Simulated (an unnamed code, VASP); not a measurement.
# Cross-check of SiGe7O16 (amorphous 12SiO2-88GeO2 (mol %)) between VASP and the unnamed code

Aim: how closely do two programs agree when they are given the same cell, functional and k mesh? Of the first pair: The structure shown is the start of the unnamed-code relaxation below; VASP solves that cell, so the two are compared at the walk's first step.

Method: plane waves, with VASP 6.6.1 beside it; PBE, in the unnamed code.

## (1) The structure

The cell holds 96 atoms: 4 Si, 28 Ge and 64 O. Cell: a = 11.483 Å, b = 11.483 Å, c = 11.483 Å, α = 90.0°, β = 90.0°, γ = 90.0°. As first built, before any earlier steps moved the atoms or strained the cell (in the runner's words): 96 atoms (4 Si, 28 Ge, 64 O) placed at random at 3.48 g/cm^3, melted at 5000 K for 10 ps at fixed volume with the Morse and Coulomb pair potential with partial charges (Pedone, Malavasi, Menziani, Cormack and Segre, J. Phys. Chem. B 110, 11780 (2006)). Quenched from 5000 K to 300 K at 50 K/ps and fixed volume, held 5 ps, then minimised at fixed cell.

## (2) the unnamed code: relaxation, PBE

The unnamed code runs on its default PAW (the set named soft_2) files.

The two programs are compared at the cell with which this relaxation starts, whose forces are those of its first step.

File input.yaml:

```yaml
crystal:
  lattice:
    - [11.4831, 0.0, 0.0]
    - [0.0, 11.4831, 0.0]
    - [0.0, 0.0, 11.4831]
  atoms:
    - { symbol: Si, position: [0.71732, 0.09826, 0.0013] }
    - { symbol: Si, position: [0.75201, 0.35812, 0.65806] }
    - { symbol: Si, position: [0.44245, 0.01026, 0.45122] }
    - { symbol: Si, position: [0.91564, 0.73832, 0.97675] }
    - { symbol: Ge, position: [0.1047, 0.59626, 0.83908] }
    - { symbol: Ge, position: [0.17038, 0.0536, 0.35121] }
    - { symbol: Ge, position: [0.25448, 0.12977, 0.71948] }
    - { symbol: Ge, position: [0.14607, 0.90362, 0.83876] }
    - { symbol: Ge, position: [0.47233, 0.05122, 0.87597] }
    - { symbol: Ge, position: [0.2795, 0.91417, 0.10491] }
    - { symbol: Ge, position: [0.55157, 0.98523, 0.18465] }
    - { symbol: Ge, position: [0.64249, 0.49448, 0.27108] }
    - { symbol: Ge, position: [0.73689, 0.2224, 0.23644] }
    - { symbol: Ge, position: [0.03883, 0.23147, 0.16654] }
    - { symbol: Ge, position: [0.36897, 0.40837, 0.27895] }
    - { symbol: Ge, position: [0.36181, 0.57568, 0.69942] }
    - { symbol: Ge, position: [0.93356, 0.5102, 0.09513] }
    - { symbol: Ge, position: [0.4389, 0.30831, 0.0183] }
    - { symbol: Ge, position: [0.99694, 0.49681, 0.58733] }
    - { symbol: Ge, position: [0.65544, 0.72807, 0.09182] }
    - { symbol: Ge, position: [0.2596, 0.35614, 0.54766] }
    - { symbol: Ge, position: [0.97678, 0.66879, 0.34147] }
    - { symbol: Ge, position: [0.67956, 0.58324, 0.52985] }
    - { symbol: Ge, position: [0.42452, 0.73256, 0.47988] }
    - { symbol: Ge, position: [0.26016, 0.67065, 0.24417] }
    - { symbol: Ge, position: [0.81403, 0.77556, 0.70626] }
    - { symbol: Ge, position: [0.68948, 0.12405, 0.50593] }
    - { symbol: Ge, position: [0.72017, 0.3709, 0.94615] }
    - { symbol: Ge, position: [0.54385, 0.77444, 0.82473] }
    - { symbol: Ge, position: [0.92104, 0.92535, 0.47699] }
[... 60 atom lines left out ...]
    - { symbol: O, position: [0.41208, 0.31966, 0.16531] }
    - { symbol: O, position: [0.05283, 0.99258, 0.43238] }
    - { symbol: O, position: [0.58069, 0.73046, 0.96304] }
    - { symbol: O, position: [0.30887, 0.0519, 0.42231] }
    - { symbol: O, position: [0.21049, 0.97046, 0.22717] }
    - { symbol: O, position: [0.74057, 0.36657, 0.79776] }
kpoints:
  mp_grid: { grid: [1, 1, 1] }
hamiltonian:
  xc: pbe
scf:
  occupations: { method: fermi_dirac, width: 0.025 }
output:
  forces: true
relax:
  f_tol: 0.04
  max_steps: 250
  cell: {}
```

Run with:

```console
$ dft run input.yaml --threads 4 --pin off --max-ram 8192MiB --backend cpu --events-out ev --progress --plain --runs-dir out
```

Numbers of over 12 decimals in the logs are rounded to 6 here.

Output:

```text
Engine: dft, aarch64-unknown-linux-gnu
Pseudopotentials: kind: paw
Pseudopotential: Si, paw, valence charge 4, recommended cutoff 420 eV (normal), Si.paw
Pseudopotential: Ge, paw, valence charge 14, recommended cutoff 420 eV (normal), Ge.paw
Pseudopotential: O, paw, valence charge 6, recommended cutoff 420 eV (normal), O.paw
Functional definition: PBE
  parameter kappa = 0.804
  parameter beta = 0.066725
  exchange = pbe_x(kappa = kappa, mu = beta*pi^2/3)
  correlation = pbe_c(beta = beta)
Crystal: 96 atoms, lattice volume = 1514.180 Å³
Basis set: ecut = 420 eV, 29423 PW (Γ), exchange–correlation on 160×160×160 points (8 copies of the dense FFT grid, shifted against one another)
Bands: 492, of which v1, the nominal top of the filled ones, is band 396 counted from 1 (395 counted from 0)
Symmetry: 1 space group operations
Space group: P1 (ITA 1), of the structure as read, at distance tolerance 1.1e-4 Å
k-points: 1
Non-local potential: Si, projectors of the file, l = 0: 2, l = 1: 2, l = 2: 2
Non-local potential: Ge, projectors of the file, l = 0: 2, l = 1: 2, l = 2: 3, l = 3: 1
Non-local potential: O, projectors of the file, l = 0: 2, l = 1: 2, l = 2: 1
PAW form: soft (Blöchl's): semilocal exchange-correlation on the pseudo side does not see the compensation charge
PAW one-centre angular grid: Si, 110 points (default); XC on 64 Gauss nodes
PAW one-centre angular grid: Ge, 590 points (default); XC on 64 Gauss nodes
PAW one-centre angular grid: O, 110 points (default); XC on 64 Gauss nodes
Initial density: superposition of atomic densities (neutral atoms: chi_scale 0, normalization atom), corrected by the library's trained network
Initial wavefunctions: pseudopotential atomic-orbital guess
Functional: x = pbe(κ = 0.804, μ = 0.219515), c = pbe(β = 0.066725)
SCF iter   1: F=—  HF=-159107.431954 eV  |F-HF|=—  |Δ(HF+E_count)|=         —  Δρ=2.95e-3  dr2=1.52e-1  ethr=1.77e-3  ⟨swp⟩=6.0  Hψ=1801  notcnv=0  defer=78
preconditioner: auto → Resta (q_TF=auto, 2.449 Å⁻¹)  ε∞=2.7  [insulator: Δε(μ)=1.496 eV  Ē_g=20.718 eV  σ=0.025 eV  W_gap=1.00  n_scr=388 (ndim 8)  ℏωp=26.9 eV  f_vac=0.283  D(μ)=0.00/eV (n_scr^D=0)  ε∞_Penn≈2.7]
SCF iter   2: F=—  HF=-159107.422218 eV  |F-HF|=—  |Δ(HF+E_count)|=   9.74e-3  Δρ=1.56e-3  dr2=2.77e-2  ethr=1.92e-5  ⟨swp⟩=2.0  Hψ=735  notcnv=0  defer=87
SCF iter   3: F=—  HF=-159107.422399 eV  |F-HF|=—  |Δ(HF+E_count)|=   1.82e-4  Δρ=6.31e-4  dr2=7.02e-3  ethr=3.50e-6  ⟨swp⟩=2.0  Hψ=670  notcnv=0  defer=87
SCF iter   4: F=—  HF=-159107.422265 eV  |F-HF|=—  |Δ(HF+E_count)|=   1.34e-4  Δρ=1.78e-4  dr2=5.39e-4  ethr=8.87e-7  ⟨swp⟩=2.0  Hψ=661  notcnv=0  defer=87
SCF iter   5: F=—  HF=-159107.422376 eV  |F-HF|=—  |Δ(HF+E_count)|=   1.11e-4  Δρ=1.17e-4  dr2=1.83e-4  ethr=6.81e-8  ⟨swp⟩=2.0  Hψ=764  notcnv=0  defer=87
SCF iter   6: F=—  HF=-159107.422351 eV  |F-HF|=—  |Δ(HF+E_count)|=   2.51e-5  Δρ=2.91e-5  dr2=1.31e-5  ethr=2.31e-8  ⟨swp⟩=2.0  Hψ=640  notcnv=0  defer=87
SCF iter   7: F=—  HF=-159107.422290 eV  |F-HF|=—  |Δ(HF+E_count)|=   6.06e-5  Δρ=1.49e-5  dr2=3.20e-6  ethr=1.65e-9  ⟨swp⟩=2.0  Hψ=888  notcnv=0  defer=87
SCF iter   8: F=—  HF=-159107.422291 eV  |F-HF|=—  |Δ(HF+E_count)|=   6.39e-7  Δρ=6.72e-6  dr2=6.60e-7  ethr=4.03e-10  ⟨swp⟩=2.0  Hψ=801  notcnv=0  defer=87
SCF iter   9: F=-159107.422291 eV  HF=-159107.422291 eV  |F-HF|=5.18e-9  |Δ(HF+E_count)|=   1.28e-9  Δρ=2.17e-6  dr2=7.16e-8  ethr=1.26e-11  ⟨swp⟩=3.0  Hψ=1533  notcnv=0
SCF 1 converged in 9 iterations: F = -159107.422291 eV  dr2 = 7.16e-8
  greatest PAW one-centre occupation: 0.999 electrons in one spin orbital (limit 2), on the Ge atom at site 8 (counted from 0), in its partial waves of l = 2
relax step   1: F+E_penalty+E_count = -159107.42229099 eV  Δ(F+E_penalty+E_count) = +0.000e0 eV  max|allowed force component| = 2.492e0 eV/Å  Δτ_max = 0.0000 Å  P = +4.376 GPa  Ω = 1514.180 Å³  (9 SCF iters, dr2 threshold 1.00e-7 eV, accepted)
Crystal: 96 atoms, lattice volume = 1506.676 Å³
Basis set: ecut = 420 eV, 29371 PW (Γ), exchange–correlation on 160×160×160 points (8 copies of the dense FFT grid, shifted against one another)
Initial density: handed on by an earlier stage of this run
Initial wavefunctions: those handed on with the density
iter 1 solved again at ethr=1.19e-4 eV; its pass at ethr=3.10e-3 eV (dr2=9.45e-1 eV) is discarded
SCF iter   1: F=—  HF=-159111.680567 eV  |F-HF|=—  |Δ(HF+E_count)|=         —  Δρ=1.28e-2  dr2=9.47e-1  ethr=1.19e-4  ⟨swp⟩=4.0  Hψ=2314  notcnv=0
preconditioner: auto → Resta (q_TF=auto, 2.451 Å⁻¹)  ε∞=2.7  [insulator: Δε(μ)=1.574 eV  Ē_g=20.663 eV  σ=0.025 eV  W_gap=1.00  n_scr=378 (ndim 8)  ℏωp=26.9 eV  f_vac=0.274  D(μ)=0.00/eV (n_scr^D=0)  ε∞_Penn≈2.7]
SCF iter   2: F=—  HF=-159111.496340 eV  |F-HF|=—  |Δ(HF+E_count)|=   1.84e-1  Δρ=5.98e-3  dr2=1.94e-1  ethr=1.19e-4  ⟨swp⟩=4.0  Hψ=813  notcnv=0
[...]
atom  92  O     -0.00162960     0.00031177     0.00071988
  atom  93  O     -0.00362358    -0.00324018     0.00690034
  atom  94  O     -0.00056382    -0.00013929     0.00111320
  atom  95  O      0.00140205    -0.00035594     0.00172849
  atom  96  O     -0.00046854     0.00162148     0.00030983
  max |Σ_I F_I| component: 1.62e-5 eV/Å
--- Stress (GPa, compression-positive) ---
       -0.001804      -0.002596       0.004855
       -0.002596      -0.003578       0.001370
        0.004855       0.001370       0.008362
  P = ⅓ Tr σ = 0.0010 GPa (0.010 kbar)
--- Relaxed structure (35 steps of the walk, 33 accepted, 3 SCFs on fresh bases) ---
  F+E_penalty+E_count = -159118.88675645 eV   max|allowed force component| = 9.748e-3 eV/Å   (the final SCF, on the basis selected at the relaxed cell)
  cell:  # Å, volume = 1452.1939 Å³
    - [11.074986, -0.149791, 0.218927]
    - [-0.149791, 11.288678, -0.201525]
    - [0.218927, -0.201525, 11.625418]
  atoms:
    - { symbol: Si, position: [0.706822, 0.086171, -0.017700] }
    - { symbol: Si, position: [0.771311, 0.364803, 0.658382] }
    - { symbol: Si, position: [0.471494, 0.012043, 0.438132] }
    - { symbol: Si, position: [0.887772, 0.711875, 0.923817] }
    - { symbol: Ge, position: [0.094089, 0.659585, 0.774609] }
    - { symbol: Ge, position: [0.188196, 0.023669, 0.367258] }
    - { symbol: Ge, position: [0.256582, 0.193317, 0.758923] }
    - { symbol: Ge, position: [0.157313, 0.940276, 0.861302] }
    - { symbol: Ge, position: [0.466411, 0.076828, 0.858497] }
    - { symbol: Ge, position: [0.278608, 0.871022, 0.121572] }
    - { symbol: Ge, position: [0.561721, 0.958566, 0.170339] }
    - { symbol: Ge, position: [0.632060, 0.514138, 0.261846] }
    - { symbol: Ge, position: [0.814037, 0.298342, 0.269424] }
    - { symbol: Ge, position: [0.029797, 0.147428, 0.188864] }
    - { symbol: Ge, position: [0.377920, 0.390352, 0.296408] }
    - { symbol: Ge, position: [0.346205, 0.596650, 0.686231] }
    - { symbol: Ge, position: [0.953960, 0.471323, 0.119792] }
    - { symbol: Ge, position: [0.446253, 0.288551, 0.041285] }
    - { symbol: Ge, position: [1.004332, 0.512802, 0.558499] }
    - { symbol: Ge, position: [0.642969, 0.715711, 0.065407] }
    - { symbol: Ge, position: [0.266038, 0.367239, 0.550753] }
    - { symbol: Ge, position: [0.974472, 0.662247, 0.333231] }
    - { symbol: Ge, position: [0.674138, 0.579667, 0.519859] }
    - { symbol: Ge, position: [0.424158, 0.737197, 0.482956] }
    - { symbol: Ge, position: [0.264855, 0.647907, 0.264104] }
    - { symbol: Ge, position: [0.783195, 0.796123, 0.682847] }
    - { symbol: Ge, position: [0.719152, 0.148106, 0.494060] }
    - { symbol: Ge, position: [0.738416, 0.349474, 0.943326] }
    - { symbol: Ge, position: [0.519488, 0.799581, 0.818907] }
    - { symbol: Ge, position: [0.921023, 0.924788, 0.466328] }
    - { symbol: Ge, position: [0.175082, 0.335023, 0.998315] }
    - { symbol: Ge, position: [0.943820, 0.952579, 0.015732] }
    - { symbol: O, position: [0.454040, 0.660179, 0.779564] }
    - { symbol: O, position: [0.739386, 0.270799, 0.401215] }
    - { symbol: O, position: [0.912500, 0.404645, 0.627405] }
    - { symbol: O, position: [0.026229, 0.646420, 0.639419] }
    - { symbol: O, position: [0.868735, 0.164780, 0.206357] }
    - { symbol: O, position: [0.155119, 0.804826, 0.783631] }
    - { symbol: O, position: [0.164366, 0.283740, 0.852487] }
    - { symbol: O, position: [0.00793041, -0.0041696, 0.146534] }
    - { symbol: O, position: [0.934164, 0.549049, 0.431335] }
    - { symbol: O, position: [0.659641, 0.835579, 0.167437] }
    - { symbol: O, position: [0.377522, 0.452410, 0.626777] }
    - { symbol: O, position: [0.902223, 0.799438, 0.369241] }
    - { symbol: O, position: [0.017752, 1.009159, 0.891663] }
    - { symbol: O, position: [0.767155, 0.656131, -0.012816] }
    - { symbol: O, position: [0.539547, 0.00560907, 0.312325] }
    - { symbol: O, position: [0.119400, 0.213233, 0.078785] }
    - { symbol: O, position: [0.850582, 0.439984, 0.00918799] }
    - { symbol: O, position: [0.210785, 0.923572, 1.001125] }
    - { symbol: O, position: [0.958720, 0.798487, 0.015391] }
    - { symbol: O, position: [0.426319, 0.927161, 0.102977] }
    - { symbol: O, position: [0.709418, 0.388624, 0.202028] }
    - { symbol: O, position: [0.474481, 0.884836, 0.502160] }
    - { symbol: O, position: [0.121351, 0.151494, 0.311837] }
    - { symbol: O, position: [0.219421, 0.237464, 0.621321] }
[...]
- { symbol: O, position: [0.132548, 0.683889, 0.345478] }
    - { symbol: O, position: [0.635747, 0.844532, 0.719569] }
    - { symbol: O, position: [0.432172, 0.282582, 0.194165] }
    - { symbol: O, position: [0.076966, 0.969002, 0.468876] }
    - { symbol: O, position: [0.550778, 0.771977, 0.962520] }
    - { symbol: O, position: [0.329253, 0.052268, 0.433550] }
    - { symbol: O, position: [0.215312, 0.914320, 0.257870] }
    - { symbol: O, position: [0.743876, 0.386201, 0.797115] }
```

It took 14 min on 4 threads of Arm Neoverse V1, shared host; peak memory 2.2 GiB.

## (3) VASP: single point, PBE, start cell, pair 1

The same cell, functional, mesh and smearing now go to VASP, with its own data sets.

Lines of VASP's logs that name or quote its potential files are left out.

File INCAR:

```
SYSTEM = SiGe7O16
PREC = Accurate
ENCUT = 520
EDIFF = 1E-06
NELM = 120
ISMEAR = -1
SIGMA = 0.025
LREAL = Auto
ALGO = Normal
GGA = PE
NBANDS = 464
LORBIT = 11
LWAVE = .FALSE.
LCHARG = .FALSE.
ISIF = 2
LASPH = .TRUE.
GGA_COMPAT = .FALSE.
EFERMI = MIDGAP
NCORE = 2
```

File POSCAR:

```
SiGe7O16
1.0
   11.4831000000      0.0000000000      0.0000000000
    0.0000000000     11.4831000000      0.0000000000
    0.0000000000      0.0000000000     11.4831000000
Si Ge O
4 28 64
Direct
    0.7173237192      0.0982574392      0.0012975590
    0.7520094748      0.3581175815      0.6580627183
    0.4424502094      0.0102585539      0.4512196184
    0.9156412467      0.7383197917      0.9767484390
    0.1047016921      0.5962588500      0.8390765560
    0.1703808205      0.0536005086      0.3512117808
    0.2544783203      0.1297733191      0.7194834148
    0.1460668286      0.9036235860      0.8387630518
    0.4723289007      0.0512231018      0.8759742578
    0.2794976966      0.9141695187      0.1049106948
    0.5515670855      0.9852304691      0.1846539697
    0.6424920100      0.4944831970      0.2710766256
    0.7368916059      0.2223963912      0.2364431208
    0.0388309777      0.2314705959      0.1665403941
    0.3689683100      0.4083740453      0.2789490643
    0.3618099642      0.5756807831      0.6994191464
    0.9335632364      0.5102019490      0.0951311057
    0.4388971619      0.3083139570      0.0182964530
    0.9969433341      0.4968083531      0.5873326889
    0.6554414749      0.7280699463      0.0918218948
    0.2595988888      0.3561407634      0.5476569916
    0.9767832728      0.6687915284      0.3414670255
    0.6795638808      0.5832397175      0.5298482117
    0.4245195113      0.7325635064      0.4798791267
    0.2601562296      0.6706464282      0.2441675157
    0.8140310543      0.7755571231      0.7062639879
    0.6894828052      0.1240518675      0.5059261001
    0.7201713823      0.3709015858      0.9461469464
    0.5438513990      0.7744424415      0.8247337391
    0.9210404856      0.9253511682      0.4769879214
[... 60 atom lines left out ...]
    0.4120838450      0.3196610671      0.1653125027
    0.0528341650      0.9925804008      0.4323832415
    0.5806881417      0.7304560615      0.9630413390
    0.3088712978      0.0519023609      0.4223075650
    0.2104919403      0.9704609382      0.2271686217
    0.7405665717      0.3665734863      0.7977636701
```

File KPOINTS:

```
Automatic mesh
0
Gamma
1 1 1
0 0 0
```

Potentials, in the order of the species: Si, Ge_d and O (PBE family, release 64).

Run with:

```console
$ mpirun -np 8 vasp_gam
```

Output:

```text
[banner, memory and clock lines left out]
running    8 mpi-ranks, on    1 nodes
[...]
LDA part: xc-table for (Slater+PW92), standard interpolation
 POSCAR, INCAR and KPOINTS ok, starting setup
[...]
entering main loop
       N       E                     dE             d eps       ncg     rms          rms(c)
DAV:   1     0.269672345172E+05    0.26967E+05   -0.25424E+05  1104   0.433E+03
DAV:   2     0.584905615022E+04   -0.21118E+05   -0.20167E+05   928   0.117E+03
DAV:   3     0.142204337792E+03   -0.57069E+04   -0.54005E+04  1008   0.398E+02
DAV:   4    -0.678261667885E+03   -0.82047E+03   -0.80504E+03  1064   0.172E+02
[...]
DAV:  19    -0.614290936117E+03    0.15811E-05   -0.16280E-05  1216   0.286E-02    0.385E-03
DAV:  20    -0.614290936497E+03   -0.37997E-06   -0.10834E-05  1136   0.116E-02    0.244E-03
DAV:  21    -0.614290936871E+03   -0.37403E-06   -0.31538E-06   760   0.734E-03
   1 F= -.61429094E+03 E0= -.61429094E+03  d E =-.204801E-11
```

From OUTCAR (step 3):

```text
  FREE ENERGIE OF THE ION-ELECTRON SYSTEM (eV)
  ---------------------------------------------------
  free  energy   TOTEN  =      -614.2909368711 eV

  energy  without entropy=     -614.2909368711  energy(sigma->0) =     -614.29093687
```

The run ends at a pressure of 3.91 GPa, with forces up to 2.6 eV/Å.

(Part 1 of 2 ends here.)

[Lines on the potential files, build, host, timing and source positions are cut from VASP's logs without a mark.]

[Logs are printed without paths, hosts, clocks, repeated set-up lines and the standing remarks that a program may print on its own settings, such as how far it seeks lower states.]

[Hosts, paths, dates, database ids (printed as entryN), source tags and the programs' standing remarks are cut or masked in the printed files.]

[VASP runs that did not converge can be left out without a line of their own.]
